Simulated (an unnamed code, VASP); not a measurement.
## TaP in two plane-wave programs

Aim: how closely do two programs agree when they are given the same cell, functional and k mesh? The cell is taken from a series of runs on this material, whose earlier steps may have relaxed, scaled, displaced or heated it; both programs get it as it stands.

Main program and level: unnamed code; plane waves, with VASP 6.6.1 beside it; PBEsol.

## (1) Set-up

Symmetry: P-6m2, No. 187, hexagonal system. The conventional cell has a = 3.282 Å, b = 3.282 Å, c = 3.318 Å, α = 90.00°, β = 90.00°, γ = 120.00°. Ta has 6 P at 2.52 Å nearest. Nearest to P lie 6 Ta at 2.52 Å. Farther neighbours are not listed.

## (2) VASP: relaxation of cell and atoms, PBEsol

The relaxed volume is the usual yardstick between codes: in a stiff, nearly cubic crystal its relative difference is about their pressure difference at one cell divided by the bulk modulus.

Lines of VASP's logs that name or quote its potential files are left out.

Input file INCAR:

```
SYSTEM = TaP
PREC = Accurate
ENCUT = 500
EDIFF = 1E-07
NELM = 120
ISMEAR = 1
SIGMA = 0.2
LREAL = .FALSE.
ALGO = Normal
GGA = PS
NBANDS = 14
LASPH = .TRUE.
LORBIT = 11
LWAVE = .FALSE.
LCHARG = .FALSE.
ISIF = 3
IBRION = 2
NSW = 80
EDIFFG = -0.005
GGA_COMPAT = .FALSE.
NELMIN = 4
KPAR = 2
```

Input file POSCAR:

```
TaP
1.0
    3.2819720000      0.0000000000      0.0000000000
   -1.6409860000      2.8422710000      0.0000000000
    0.0000000000      0.0000000000      3.3182410000
Ta P
1 1
Direct
    0.6666667253      0.3333334506      0.0000000000
    0.0000000586      0.0000001173      0.5000000000
```

Input file KPOINTS:

```
Automatic mesh
0
Gamma
18 18 16
0 0 0
```

PAW data sets: Ta_pv and P (PBE family, release 64).

Started as:

```console
mpirun -np 2 vasp_std
```

Numbers of over 12 decimals in the logs are rounded to 6 here.

Output:

```text
[banner, memory and clock lines left out]
running    2 mpi-ranks, on    1 nodes
 distrk:  each k-point on    1 cores,    2 groups
 distr:  one band on    1 cores,    1 groups

 POSCAR found type information on POSCAR TaP
 POSCAR found :  2 types and       2 ions
|                                                                             |
|               ----> ADVICE to this user running VASP <----                  |
|                                                                             |
|     You enforced a specific xc type in the INCAR file but a different       |
|     [... a line on the potential file left out ...]
|     I HOPE YOU KNOW WHAT YOU ARE DOING!                                     |
|                                                                             |

 LDA part: xc-table for (Slater+PW92), standard interpolation
 POSCAR, INCAR and KPOINTS ok, starting setup
 FFT: planning ... GRIDC
 FFT: planning ... GRID_SOFT
 FFT: planning ... GRID
 WAVECAR not read
 entering main loop
       N       E                     dE             d eps       ncg     rms          rms(c)
DAV:   1     0.830219871128E+02    0.83022E+02   -0.84143E+03  9324   0.109E+03
DAV:   2    -0.188566740193E+02   -0.10188E+03   -0.97179E+02 11154   0.277E+02
DAV:   3    -0.213603344029E+02   -0.25037E+01   -0.24743E+01 12020   0.391E+01
DAV:   4    -0.213805778543E+02   -0.20243E-01   -0.20238E-01 10656   0.374E+00
DAV:   5    -0.213807906137E+02   -0.21276E-03   -0.21275E-03 12162   0.386E-01    0.186E+01
DAV:   6    -0.204153000699E+02    0.96549E+00   -0.15909E+00 10626   0.118E+01    0.827E+00
DAV:   7    -0.203560060100E+02    0.59294E-01   -0.18095E-01 11910   0.359E+00    0.301E+00
DAV:   8    -0.203439884855E+02    0.12018E-01   -0.17359E-02 10164   0.823E-01    0.202E-01
DAV:   9    -0.203436995236E+02    0.28896E-03   -0.13256E-03 11232   0.277E-01    0.126E-01
DAV:  10    -0.203436940164E+02    0.55072E-05   -0.22707E-04 11478   0.167E-01    0.268E-02
DAV:  11    -0.203436793638E+02    0.14653E-04   -0.32888E-05 10890   0.615E-02    0.115E-02
DAV:  12    -0.203436788943E+02    0.46953E-06   -0.20090E-06 11472   0.117E-02    0.219E-03
DAV:  13    -0.203436788743E+02    0.19937E-07   -0.35579E-08  6414   0.154E-03
   1 F= -.20343679E+02 E0= -.20343773E+02  d E =-.203437E+02
 curvature:   0.00 expect dE= 0.000E+00 dE for cont linesearch  0.000E+00
 trial: gam= 0.00000 g(F)=  0.111E-41 g(S)=  0.131E-03 ort = 0.000E+00 (trialstep = 0.100E+01)
 search vector abs. value=  0.131E-03
 bond charge predicted
       N       E                     dE             d eps       ncg     rms          rms(c)
DAV:   1    -0.203442295201E+02   -0.55063E-03   -0.18855E-02  9972   0.156E+00    0.250E-01
DAV:   2    -0.203437177595E+02    0.51176E-03   -0.78196E-04 10104   0.296E-01    0.864E-02
DAV:   3    -0.203436078341E+02    0.10993E-03   -0.18576E-04 11214   0.127E-01    0.179E-02
DAV:   4    -0.203435981884E+02    0.96458E-05   -0.19724E-05 11202   0.384E-02    0.121E-02
DAV:   5    -0.203435972294E+02    0.95897E-06   -0.11140E-06 12194   0.963E-03    0.459E-03
DAV:   6    -0.203435968643E+02    0.36513E-06   -0.92556E-08  8120   0.243E-03    0.658E-04
DAV:   7    -0.203435969390E+02   -0.74754E-07   -0.12723E-08  4830   0.939E-04
   2 F= -.20343597E+02 E0= -.20343692E+02  d E =0.819353E-04
 trial-energy change:    0.000082  1 .order    0.000078   -0.000131    0.000287
 step:   0.3014(harm=  0.3142)  dis= 0.00000  next Energy=   -20.343699 (dE=-0.197E-04)
 bond charge predicted
       N       E                     dE             d eps       ncg     rms          rms(c)
DAV:   1    -0.203440020512E+02   -0.40519E-03   -0.91842E-03  9960   0.109E+00    0.174E-01
DAV:   2    -0.203437517071E+02    0.25034E-03   -0.37952E-04 10086   0.206E-01    0.605E-02
DAV:   3    -0.203436996271E+02    0.52080E-04   -0.91274E-05 11160   0.891E-02    0.125E-02
DAV:   4    -0.203436968487E+02    0.27784E-05   -0.94632E-06 11214   0.266E-02    0.841E-03
DAV:   5    -0.203436978182E+02   -0.96943E-06   -0.55183E-07 12144   0.683E-03    0.316E-03
DAV:   6    -0.203436980918E+02   -0.27364E-06   -0.43962E-08  5742   0.168E-03    0.467E-04
DAV:   7    -0.203436980374E+02    0.54404E-07   -0.67065E-09  4698   0.699E-04
   3 F= -.20343698E+02 E0= -.20343792E+02  d E =-.191631E-04
 curvature:  -0.16 expect dE=-0.194E-07 dE for cont linesearch -0.174E-07
 trial: gam=-0.02809 g(F)=  0.112E-41 g(S)=  0.124E-06 ort = 0.382E-05 (trialstep = 0.860E+00)
 search vector abs. value=  0.130E-07
 reached required accuracy - stopping structural energy minimisation
```

From OUTCAR (step 2):

```text
ion  position               nearest neighbor table
   1  0.667  0.333  0.000-   2 2.52   2 2.52   2 2.52   2 2.52   2 2.52   2 2.52
   2  0.000  0.000  0.500-   1 2.52   1 2.52   1 2.52   1 2.52   1 2.52   1 2.52

  LATTYP: Found a hexagonal cell.
 ALAT       =     3.2819720000
 C/A-ratio  =     1.0110509779

 Subroutine GETGRP returns: Found 12 space group operations
 (whereof 12 operations were pure point group operations)

The static configuration has the point symmetry D_3h.

 Found    333 irreducible k-points:

   k-points           NKPTS =    333   k-points in BZ     NKDIM =    333   number of bands    NBANDS=     14

   dimension x,y,z NGX =    24 NGY =   24 NGZ =   24
   dimension x,y,z NGXF=    48 NGYF=   48 NGZF=   48

   ENCUT  =  500.0 eV  36.75 Ry    6.06 a.u.   5.98  5.98  6.05*2*pi/ulx,y,z

   NELECT =      16.0000    total number of electrons

 k-points in reciprocal lattice and weights: Automatic mesh
   0.00000000  0.00000000  0.00000000       0.000
   0.05555556  0.00000000  0.00000000       0.001
   0.11111111  0.00000000  0.00000000       0.001
   0.16666667 -0.00000000  0.00000000       0.001
   0.22222222  0.00000000  0.00000000       0.001
   0.27777778 -0.00000000  0.00000000       0.001
   0.33333333 -0.00000000  0.00000000       0.001
   0.38888889  0.00000000  0.00000000       0.001
   0.44444444  0.00000000  0.00000000       0.001
[...]
0.33333333  0.27777778  0.50000000       0.002
   0.33333333  0.33333333  0.50000000       0.000

 average (electrostatic) potential at core
       1 -34.6261       2 -80.5446

 E-fermi :   7.6653

 k-point     1 :       0.0000    0.0000    0.0000
  band No.  band energies     occupation
    ...
      4      -5.8554      2.00000
      5       4.5139      2.00000
      6       5.4983      2.00000
      7       5.4983      2.00000
      8       7.0442      2.00010
      9       9.9644     -0.00000
     10       9.9644     -0.00000
     11      12.6206      0.00000
     12      12.6206      0.00000
     13      12.9162      0.00000
    ...

 k-point     2 :       0.0556    0.0000    0.0000
  band No.  band energies     occupation
    ...
      4      -5.7952      2.00000
      5       4.5148      2.00000
      6       5.3848      2.00000
      7       5.5443      2.00000
      8       6.8837      2.00000
      9       9.9308     -0.00000
     10      10.1625     -0.00000
     11      12.2705      0.00000
     12      12.5346      0.00000
     13      13.2296      0.00000
    ...

 k-point     3 :       0.1111    0.0000    0.0000
  band No.  band energies     occupation
    ...
      4      -5.6175      2.00000
      5       4.3981      2.00000
      6       5.2105      2.00000
      7       5.6780      2.00000
      8       6.5050      2.00000
      9       9.8363     -0.00000
     10      10.6463     -0.00000
     11      11.5921     -0.00000
     12      12.3187      0.00000
     13      13.8915      0.00000
    ...

  Total        0.0006873      0.0006873      0.0020435     -0.0000000      0.0000000      0.0000000
  in kB        0.0355443      0.0355443      0.1056779     -0.0000000      0.0000000      0.0000000
  external PRESSURE =       0.0589222 kB  Pullay stress =       0.0000000 kB

  energy-cutoff  :      500.00
  volume of cell :       30.98
      direct lattice vectors                 reciprocal lattice vectors
     3.282839948 -0.000000000  0.000000000     0.304614302  0.175869157 -0.000000000
    -1.641419974  2.843022665  0.000000000     0.000000000  0.351738314 -0.000000000
     0.000000000  0.000000000  3.319518186    -0.000000000 -0.000000000  0.301248538

 POSITION                                       TOTAL-FORCE (eV/Angst)
 -----------------------------------------------------------------------------------
      1.64142      0.94767      3.31952         0.000000     -0.000000      0.000000
     -0.00000      0.00000      1.65976        -0.000000      0.000000     -0.000000
 -----------------------------------------------------------------------------------
    total drift:                               -0.000000     -0.000156      0.000000

  FREE ENERGIE OF THE ION-ELECTRON SYSTEM (eV)
  ---------------------------------------------------
  free  energy   TOTEN  =       -20.3436980374 eV

  energy  without entropy=      -20.3439806197  energy(sigma->0) =      -20.34379223

 reached required accuracy - stopping structural energy minimisation

 total charge
# of ion       s       p       d       tot
------------------------------------------
    1        0.295   6.201   2.437   8.933
    2        1.006   1.572   0.000   2.578
--------------------------------------------------
tot          1.301   7.774   2.437  11.512

[... 3 further parts left out ...]
```

The run keeps the 12 symmetry operations of its start, so it cannot find a distortion of lower symmetry.

## (3) the unnamed code: relaxation of cell and atoms, PBEsol

The unnamed code runs on its PAW soft_1 files.

The same cell, functional, mesh and smearing now go to the unnamed code, which takes its cutoff from its data sets.

Input file input.yaml:

```yaml
crystal:
  lattice:
    - [3.2819720694, 0.0, 0.0]
    - [-1.6409860347, 2.8422711866, 0.0]
    - [0.0, 0.0, 3.3182409115]
  atoms:
    - { symbol: Ta, position: [0.6666666667, 0.3333333333, 0.0] }
    - { symbol: P, position: [0.0, 0.0, 0.5] }
kpoints:
  mp_grid: { grid: [18, 18, 16] }
hamiltonian:
  xc: pbesol
  pseudopotentials: { kind: paw, paw: { folder: soft_1 }, xc_functional: pbe }
scf:
  occupations: { method: methfessel_paxton, width: 0.2 }
output:
  forces: true
  stress: true
  eigenvalues: true
relax:
  adjacent_minimum: "off"
  f_tol: 0.001
  max_steps: 60
  cell: { stress_tol: 0.01 }
```

Started as:

```console
dft run input.yaml --threads 8 --pin off --max-ram 15360MiB --backend cpu --events-out ev --progress --plain --runs-dir out
```

Output:

```text
Engine: dft, aarch64-unknown-linux-gnu
Pseudopotentials: kind: paw
Pseudopotential: Ta, paw, valence charge 13, recommended cutoff 420 eV (normal), soft_1/Ta.paw
Pseudopotential: P, paw, valence charge 5, recommended cutoff 420 eV (normal), soft_1/P.paw
Functional definition: PBEsol
  exchange = pbesol_x
  correlation = pbesol_c
Crystal: 2 atoms, lattice volume = 30.953 Å³
Basis set: ecut = 420 eV, 623 PW (Γ), exchange–correlation on 48×48×48 points (8 copies of the dense FFT grid, shifted against one another)
Bands: 13, of which v1, the nominal top of the filled ones, is band 9 counted from 1 (8 counted from 0)
Symmetry: 12 space group operations
Space group: P-6m2 (ITA 187), of the structure as read, at distance tolerance 3.1e-5 Å
k-points: 333 of 5184 (time reversal used)
Non-local potential: Ta, projectors of the file, l = 0: 3, l = 1: 2, l = 2: 2, l = 3: 1
Non-local potential: P, projectors of the file, l = 0: 2, l = 1: 2, l = 2: 1
PAW form: soft (Blöchl's): semilocal exchange-correlation on the pseudo side does not see the compensation charge
PAW frozen core: Ta, regenerated for the run's functional, and the local potential with it (the file was generated under x = pbe(κ = 0.804, μ = 0.219515), c = pbe(β = 0.066725))
PAW frozen core: P, regenerated for the run's functional, and the local potential with it (the file was generated under x = pbe(κ = 0.804, μ = 0.219515), c = pbe(β = 0.066725))
PAW one-centre angular grid: Ta, 590 points (default); XC on 64 Gauss nodes
PAW one-centre angular grid: P, 110 points (default); XC on 64 Gauss nodes
Initial density: superposition of atomic densities (chi_scale 0.1, normalization cell, long waves kept (reshape's long-wave potential 0.00 eV rms))
Initial wavefunctions: pseudopotential atomic-orbital guess
Functional: x = pbesol(κ = 0.804, μ = 0.123457), c = pbesol(β = 0.046)
SCF iter   1: F=—  HF=-10549.584194 eV  |F-HF|=—  |Δ(HF+E_count)|=         —  Δρ=3.35e-2  dr2=2.58e-1  ethr=3.10e-3  ⟨swp⟩=5.0  Hψ=24983  notcnv=0
preconditioner: auto → none  [metal: Δε(μ)=0.008 eV  Ē_g=8.655 eV  σ=0.200 eV  W_gap=0.03  n_scr=8 (ndim 8)  ℏωp=21.1 eV  f_vac=0.000  D(μ)=0.27/eV (n_scr^D=0)  sad-step TF]
SCF iter   2: F=—  HF=-10549.534523 eV  |F-HF|=—  |Δ(HF+E_count)|=   4.97e-2  S|Δr|=    0.00e0  Δρ=2.14e-2  dr2=1.10e-1  ethr=1.43e-3  ⟨swp⟩=1.0  Hψ=6993  notcnv=0
SCF iter   3: F=—  HF=-10549.501720 eV  |F-HF|=—  |Δ(HF+E_count)|=   3.28e-2  S|Δr|=    0.00e0  Δρ=1.06e-3  dr2=1.76e-4  ethr=6.11e-4  ⟨swp⟩=2.5  Hψ=6380  notcnv=0
SCF iter   4: F=—  HF=-10549.501662 eV  |F-HF|=—  |Δ(HF+E_count)|=   5.74e-5  S|Δr|=    0.00e0  Δρ=1.34e-4  dr2=6.12e-6  ethr=9.79e-7  ⟨swp⟩=2.2  Hψ=6566  notcnv=0
SCF iter   5: F=—  HF=-10549.501665 eV  |F-HF|=—  |Δ(HF+E_count)|=   2.28e-6  S|Δr|=    0.00e0  Δρ=2.42e-5  dr2=1.17e-7  ethr=3.40e-8  ⟨swp⟩=2.0  Hψ=6063  notcnv=0
[...]
Crystal: 2 atoms, lattice volume = 30.950 Å³
iter 1 solved again at ethr=5.93e-11 eV; its pass at ethr=3.10e-3 eV (dr2=1.07e-8 eV) is discarded
SCF iter   1: F=—  HF=-10549.501663 eV  |F-HF|=—  |Δ(HF+E_count)|=         —  Δρ=4.88e-6  dr2=1.10e-8  ethr=5.93e-11  ⟨swp⟩=2.3  Hψ=28680  notcnv=0
SCF iter   2: F=-10549.501666 eV  HF=-10549.501666 eV  |F-HF|=3.75e-10  |Δ(HF+E_count)|=   2.92e-6  S|Δr|=    0.00e0  Δρ=1.59e-6  dr2=6.39e-10  ethr=4.37e-12  ⟨swp⟩=3.1  Hψ=17616  notcnv=0
SCF 3 converged in 2 iterations: F = -10549.501666 eV  dr2 = 6.39e-10
relax step   3: F+E_penalty+E_count = -10549.50166574 eV  Δ(F+E_penalty+E_count) = +3.023e-7 eV  max|allowed force component| = 1.156e-17 eV/Å  Δτ_max = 0.0000 Å  P = +0.000 GPa  Ω = 30.950 Å³  energy of the carried Pulay correction = +6.556e-7 eV  (2 SCF iters, dr2 threshold 7.87e-10 eV, accepted)
Initial wavefunctions: pseudopotential atomic-orbital guess (no wavefunctions were taken with the density)
iter 1 solved again at ethr=1.42e-8 eV; its pass at ethr=3.10e-3 eV (dr2=2.56e-6 eV) is discarded
SCF iter   1: F=—  HF=-10549.501661 eV  |F-HF|=—  |Δ(HF+E_count)|=         —  Δρ=1.65e-6  dr2=7.75e-10  ethr=1.42e-8  ⟨swp⟩=3.3  Hψ=38957  notcnv=0
SCF iter   2: F=—  HF=-10549.501665 eV  |F-HF|=—  |Δ(HF+E_count)|=   3.69e-6  S|Δr|=    0.00e0  Δρ=8.01e-7  dr2=9.24e-11  ethr=4.31e-12  ⟨swp⟩=2.8  Hψ=8049  notcnv=0
SCF iter   3: F=—  HF=-10549.501665 eV  |F-HF|=—  |Δ(HF+E_count)|=  2.73e-11  S|Δr|=    0.00e0  Δρ=1.79e-7  dr2=5.10e-12  ethr=5.13e-13 (applied; sched 1.00e-12)  ⟨swp⟩=2.4  Hψ=5800  notcnv=0
SCF iter   4: F=-10549.501665 eV  HF=-10549.501665 eV  |F-HF|=5.46e-12  |Δ(HF+E_count)|=  1.82e-12  S|Δr|=    0.00e0  Δρ=2.66e-8  dr2=1.55e-13  ethr=1.00e-12  ⟨swp⟩=5.5  Hψ=17908  notcnv=0
SCF 4 converged in 4 iterations: F = -10549.501665 eV  dr2 = 1.55e-13
relax step   4: F+E_penalty+E_count = -10549.50166482 eV  Δ(F+E_penalty+E_count) = +9.176e-7 eV  max|allowed force component| = 9.252e-18 eV/Å  Δτ_max = 0.0000 Å  P = +0.000 GPa  Ω = 30.950 Å³  stress off target by 2.13e-3 GPa  SCF on the basis re-selected at this cell (its energy is not comparable with the rows above)  (4 SCF iters)
basis re-selected at this cell: Δ(F+E_penalty+E_count) = +9.176e-7 eV, ΔP = -0.000 GPa vs the last step (what re-selecting the basis moved, of the pressure what is left beyond the Pulay correction that the steps carried, after the strain that the cell walked since its last selection, with what the two solves' SCF thresholds leave and, on support functions, any second-order correction that the steps lacked; it is no m [...]
SCF converged after 4 iterations
Stability not checked: this state was not tested for a lower state beside it, because cold or Methfessel-Paxton smearing, or corrected tetrahedra, fill the levels in a way that the test cannot read (fill_not_monotonic; see scf.lower_state_search)
Free energy (F): -10549.501665 eV
Harris-Foulkes:  -10549.501665 eV  (|F-HF|=5.46e-12)
Internal energy: -10549.501944 eV  (E = F + TS)
E sigma→0 (E₀):  -10549.501735 eV
Entropy (-TS):   0.000279 eV (0.140 meV/atom)
Fermi energy:    15.877282 eV
--- Per-component energies (eV) ---
  E_band       = -102.765179
  E_kinetic    = 466.142937
  E_local      = -691.150761  (includes V_loc(G=0)·N_el)
  E_nonlocal   = 23.594170
  E_hartree    = 254.683238
  E_xc         = -393.493427
  E_vxc        = -297.853665  (∫ρ·V_xc dr)
  E_paw        = -8724.720487  (= ΣΔE_a)
  E_vpaw       = -112.864440  (= ΣTr[D̂ρ^β])
  E_aug_tail   = 0.000098  (compensation charges beyond the density's cutoff)
  E_ewald      = -1484.817520
  E_core_change = 0.259809  (= ΣΔE_core)
  E_smearing   = 0.000279  (= −TS)
  E_closure    = 0.000000  (closes the sum)
  Σ components = -10549.501665   (vs F -10549.501665, Δ=0.00e0)
--- Forces (eV/Å), atoms counted from 1 ---
  atom   1  Ta    -0.00000000     0.00000000     0.00000000
  atom   2  P     -0.00000000     0.00000000    -0.00000000
  max |Σ_I F_I| component: 5.55e-17 eV/Å
--- Stress (GPa, compression-positive) ---
       -0.000628       0.000000      -0.000000
        0.000000      -0.000628       0.000000
        0.000000      -0.000000       0.002129
  P = ⅓ Tr σ = 0.0003 GPa (0.003 kbar)
--- Band table (eV; the first three rows and the last of 333) ---
  k-point 0: bands = [... 5 lower, 12.7247, 13.7088, 13.7088, 15.2497, 18.1844, 18.1844, 20.8146, 20.8146]
  k-point 1: bands = [... 5 lower, 12.5534, 13.7402, 13.7402, 15.3198, 17.9262, 17.9262, 21.0609, 21.0609]
  k-point 2: bands = [... 5 lower, 12.0706, 13.8313, 13.8313, 15.5494, 17.3789, 17.3789, 21.4004, 21.4685]
  k-point 332: bands = [... 5 lower, 9.9199, 10.9428, 13.1227, 15.5954, 18.8380, 19.9076, 21.1946, 22.2029]
--- Relaxed structure (3 steps of the walk, 3 accepted, 1 SCFs on fresh bases) ---
  F+E_penalty+E_count = -10549.50166482 eV   max|allowed force component| = 9.252e-18 eV/Å   (the final SCF, on the basis selected at the relaxed cell)
  cell:  # Å, volume = 30.9496 Å³
    - [3.281857, 0, 0]
    - [-1.640928, 2.842171, 0]
    - [0, 0, 3.318064]
  atoms:
    - { symbol: Ta, position: [0.666667, 0.333333, 0] }
    - { symbol: P, position: [-2.7755575615628914e-17, 0, 0.5] }
```

The job ended after 11 s (8 threads of Arm Neoverse N1, shared host; peak memory 0.53 GiB).

In the SCF lines HF is the Harris–Foulkes energy and dr2 the Hartree energy of the density residual, in eV; the loop may stop once dr2 is under the threshold and the program's other checks hold. Hψ counts applications of the Hamiltonian.

## (4) Side by side

Known differences besides the potentials themselves: the data sets hold 18 valence electrons in the unnamed code (on its PAW soft_1 files) and 16 in VASP; the cutoff is 420 eV in the unnamed code and 500 eV in VASP; the unnamed code makes its cores anew for this functional, VASP keeps those of its PBE data sets; the unnamed code adds a Pulay correction to the stress that steers its cell, VASP none. Total energies have different zeros and are not compared.

Compared:

| quantity | unnamed code | VASP | difference |
| --- | --- | --- | --- |
| volume (Å³) | 30.95 | 30.98 | -0.10 % |
| edge a after relaxation, in the typed setting (Å) | 3.282 | 3.283 | -0.03 % |
| edge c after relaxation, in the typed setting (Å) | 3.318 | 3.320 | -0.04 % |

## (5) Results

| Property | Result |
| --- | --- |
| difference in volume (relaxation of cell and atoms, PBEsol) | -0.10 % |

**Reading.** The difference in volume is -0.10 % (relaxation of cell and atoms, PBEsol), within the 1.2 % picked in this series as the mark of a large difference, as far as the stopping tolerances let one tell. The data sets hold unlike numbers of valence electrons (18 in the unnamed code and 16 in VASP), so part of the differences may come from the potentials. 1 further pair of this series is not shown here. How closely two codes agree says nothing of how well the functional describes the real material.

[Lines on the potential files, build, host, timing and source positions are cut from VASP's logs without a mark.]

[Logs are printed without paths, hosts, clocks, repeated set-up lines and the standing remarks that a program may print on its own settings, such as how far it seeks lower states.]

[Hosts, paths, dates, database ids (printed as entryN), source tags and the programs' standing remarks are cut or masked in the printed files.]

[VASP runs that did not converge can be left out without a line of their own.]
